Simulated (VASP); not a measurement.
# ScAu3 (Fm-3m) in VASP: further runs, part 2 of 2

VASP 6.6.1. The steps go on from the part before.

## 3. Single point, PBEsol+D3(BJ)

INCAR

```
PREC = Accurate
ENCUT = 520
EDIFF = 1E-6
ISMEAR = -1
SIGMA = 0.15
LREAL = False
LASPH = True
NELM = 100
ALGO = Normal
ISIF = 2
LWAVE = False
LCHARG = False
GGA = PS
IVDW = 12
NBANDS = 30
```

KPOINTS

```
Automatic mesh
0
Gamma
  5 5 5
```

POSCAR

```
ScAu3
1.0
    0.0000000000      3.3144903600      3.3144903600
    3.3144903600      0.0000000000      3.3144903600
    3.3144903600      3.3144903600      0.0000000000
Sc Au
1 3
Direct
    0.0000000000      0.0000000000      0.0000000000
    0.2500000000      0.2500000000      0.2500000000
    0.7500000000      0.7500000000      0.7500000000
    0.5000000000      0.5000000000      0.5000000000
```

Potentials or basis: VASP PAW PBE potentials, release 64 (Sc_sv, Au).

On the command line:

```sh
$ cat potpaw_PBE.64/Sc_sv/POTCAR potpaw_PBE.64/Au/POTCAR > POTCAR
$ mpirun -np 1 vasp_std > vasp.out
```

OUTCAR:

```text
PREC = Accurate
   ENCUT = 520
   EDIFF = 1E-6
   ISMEAR = -1
   LREAL = False
   LASPH = True
   NELM = 100
   ISIF = 2
   GGA = PS
   IVDW = 12
 IVDW          = 12

 ion  position               nearest neighbor table
   1  0.000  0.000  0.000-   3 2.87   3 2.87   3 2.87   2 2.87   2 2.87   2 2.87   3 2.87   2 2.87
                             4 3.31   4 3.31   4 3.31   4 3.31   4 3.31   4 3.31
   2  0.250  0.250  0.250-   1 2.87   1 2.87   1 2.87   4 2.87   4 2.87   4 2.87   4 2.87   1 2.87
                             3 3.31   3 3.31   3 3.31   3 3.31   3 3.31   3 3.31
   3  0.750  0.750  0.750-   4 2.87   4 2.87   4 2.87   1 2.87   1 2.87   1 2.87   4 2.87   1 2.87
                             2 3.31   2 3.31   2 3.31   2 3.31   2 3.31   2 3.31
   4  0.500  0.500  0.500-   2 2.87   2 2.87   2 2.87   3 2.87   3 2.87   3 2.87   3 2.87   2 2.87
                             1 3.31   1 3.31   1 3.31   1 3.31   1 3.31   1 3.31

  LATTYP: Found a face centered cubic cell.
 ALAT       =     6.6289807200

  Lattice vectors:

 A1 = (   0.0000000000,   3.3144903600,   3.3144903600)
 A2 = (   3.3144903600,   0.0000000000,   3.3144903600)
 A3 = (   3.3144903600,   3.3144903600,   0.0000000000)

Analysis of symmetry for initial positions (statically):
=====================================================================
 Subroutine PRICEL returns:
 Original cell was already a primitive cell.

 Routine SETGRP: Setting up the symmetry group for a
 face centered cubic supercell.

 Subroutine GETGRP returns: Found 48 space group operations
 (whereof 48 operations were pure point group operations)
 out of a pool of 48 trial point group operations.

The static configuration has the point symmetry O_h .

Analysis of symmetry for dynamics (positions and initial velocities):
=====================================================================
 Subroutine PRICEL returns:
 Original cell was already a primitive cell.

 Routine SETGRP: Setting up the symmetry group for a
 face centered cubic supercell.

[... 111 lines left out ...]
   IMIX   =      4    mixing-type and parameters
     AMIX     =   0.40;   BMIX     =  1.00
     AMIX_MAG =   1.60;   BMIX_MAG =  1.00
  volume/ion in A,a.u.               =      18.21       122.86
  Fermi-wavevector in a.u.,A,eV,Ry     =   1.383988  2.615358 26.060906  1.915423
  Thomas-Fermi vector in A             =   2.508534
   LORBIT       =      0    0 simple, 1 ext, 2 COOP (PROOUT), +10 PAW based schemes
   GGA     = PS    functional components
   LHFCALC =     F    Hartree Fock is set to
   AEXX    =    0.0000 exact exchange contribution
   IVDW    =    12    specifies the selected vdW correction
   LEPSILON=     F    determine dielectric tensor
   LRPA    =     F    only Hartree local field effects (RPA)
 non-spin polarized calculation
  energy-cutoff  :      520.00
  volume of cell :       72.82
 maximum number of plane-waves:      1984
   NGX = 17   NGY = 17   NGZ = 17

 number of electron      43.9999999 magnetization

 Free energy of the ion-electron system (eV)
  ---------------------------------------------------
  ext. energy  EPLUGINS =         0.00000000
  ---------------------------------------------------
  free energy    TOTEN  =       -20.83365904 eV

  energy without entropy =      -20.68145269  energy(sigma->0) =      -20.75755586

 E-fermi :   7.9567     XC(G=0): -12.1992

 val. band max:        7.7517433305   @ k =   0.4000   0.4000   0.0000
 cond. band min:       7.9819532053   @ k =  -0.4000   0.4000   0.0000
 fundamental gap:      0.2302098748
 Fermi energy:         7.9566586966

 k-point     1 :       0.0000    0.0000    0.0000
  band No.  band energies     occupation
      1     -41.8433      2.00000
      2     -20.5554      2.00000
      3     -20.5554      2.00000
      4     -20.5554      2.00000
      5      -1.0032      2.00000
      6       1.6980      2.00000
[... 319 lines left out ...]
     29      14.3342      0.00000
     30      14.3993      0.00000

------------------------ aborting loop because EDIFF is reached ----------------------------------------

 Edisp (eV)   -2.30628

 E8    (eV) :    -1.5791

  FORCE on cell =-STRESS in cart. coord.  units (eV):
  Direction    XX          YY          ZZ          XY          YZ          ZX
  --------------------------------------------------------------------------------------
  -------------------------------------------------------------------------------------
  Total      -4.17228    -4.17228    -4.17228     0.00000    -0.00000     0.00000
  in kB     -91.79182   -91.79182   -91.79182     0.00000    -0.00000     0.00000
  external pressure =      -91.79 kB  Pullay stress =        0.00 kB

 VOLUME and BASIS-vectors are now :
 -----------------------------------------------------------------------------
  energy-cutoff  :      520.00
  volume of cell :       72.82
      direct lattice vectors                 reciprocal lattice vectors
     0.000000000  3.314490360  3.314490360    -0.150852754  0.150852754  0.150852754
     3.314490360  0.000000000  3.314490360     0.150852754 -0.150852754  0.150852754
     3.314490360  3.314490360  0.000000000     0.150852754  0.150852754 -0.150852754

 POSITION                                       TOTAL-FORCE (eV/Angst)
 -----------------------------------------------------------------------------------
      0.00000      0.00000      0.00000         0.000000     -0.000000      0.000000
      1.65725      1.65725      1.65725        -0.000000     -0.000000      0.000000
      4.97174      4.97174      4.97174        -0.000000      0.000000     -0.000000
      3.31449      3.31449      3.31449         0.000000     -0.000000      0.000000
 -----------------------------------------------------------------------------------
    total drift:                                0.000000      0.000000      0.000000

  FREE ENERGIE OF THE ION-ELECTRON SYSTEM (eV)
  ---------------------------------------------------
  free  energy   TOTEN  =       -23.1399385159 eV

  energy  without entropy=      -22.9877321676  energy(sigma->0) =      -23.06383534
```

OSZICAR:

```text
N       E                     dE             d eps       ncg     rms          rms(c)
DAV:   1     0.403103217727E+03    0.40310E+03   -0.20520E+04   600   0.152E+03
DAV:   2     0.103978469435E+02   -0.39271E+03   -0.37524E+03   600   0.408E+02
DAV:   3    -0.219795229614E+02   -0.32377E+02   -0.29818E+02   888   0.104E+02
DAV:   4    -0.231315245482E+02   -0.11520E+01   -0.11462E+01   858   0.222E+01
DAV:   5    -0.231363641209E+02   -0.48396E-02   -0.48390E-02   668   0.138E+00    0.141E+01
DAV:   6    -0.210740983662E+02    0.20623E+01   -0.46188E+00   786   0.174E+01    0.754E+00
DAV:   7    -0.208608606678E+02    0.21324E+00   -0.71106E-01   880   0.846E+00    0.348E+00
DAV:   8    -0.208404661805E+02    0.20394E-01   -0.64396E-02   870   0.317E+00    0.224E+00
DAV:   9    -0.208339654392E+02    0.65007E-02   -0.87747E-03   802   0.746E-01    0.188E-01
DAV:  10    -0.208336657843E+02    0.29965E-03   -0.90471E-04   754   0.363E-01    0.611E-02
DAV:  11    -0.208336574465E+02    0.83379E-05   -0.15801E-04   848   0.128E-01    0.309E-02
DAV:  12    -0.208336583231E+02   -0.87663E-06   -0.18051E-05   790   0.471E-02    0.609E-03
DAV:  13    -0.208336590371E+02   -0.71399E-06   -0.10062E-06   380   0.131E-02
   1 F= -.23139939E+02 E0= -.23063835E+02  d E =-.152206E+00
```

stdout:

```text
POSCAR found type information on POSCAR ScAu
 POSCAR found :  2 types and       4 ions
 scaLAPACK will be used
 -----------------------------------------------------------------------------
|                                                                             |
|                                                                             |
|     You enforced a specific xc type in the INCAR file but a different       |
|     I HOPE YOU KNOW WHAT YOU ARE DOING!                                     |
|                                                                             |
 -----------------------------------------------------------------------------

 LDA part: xc-table for (Slater+PW92), standard interpolation
 POSCAR, INCAR and KPOINTS ok, starting setup
 FFT: planning ... GRIDC
 FFT: planning ... GRID_SOFT
 FFT: planning ... GRID
 WAVECAR not read
 entering main loop
```

Wall time 19 s (1 thread of Intel Xeon Platinum 8488C (Sapphire Rapids), shared host); peak memory 0.21 GiB.

Results:

- Free energy: -23.1399 eV
- Pressure: -9.2 GPa
- Band gap on the k mesh: zero (bands 22 and 23 overlap by 1.45 eV)
- Dispersion energy per atom: -0.577 eV

Levels at points of the mesh, in eV from the Fermi level:
| k point | band 18 | band 19 | band 20 | band 21 | band 22 | band 23 | band 24 | band 25 |
| --- | --- | --- | --- | --- | --- | --- | --- | --- |
| (0.00, 0.00, 0.00) | -3.08 | -3.03 | -3.03 | 1.07 | 1.07 | 1.07 | 2.11 | 2.36 |

Caveat: three body term missing; the PAW data sets were made with another functional, which shifts forces and pressure a little; spin-orbit coupling is left out, which moves the levels of the heavy elements.
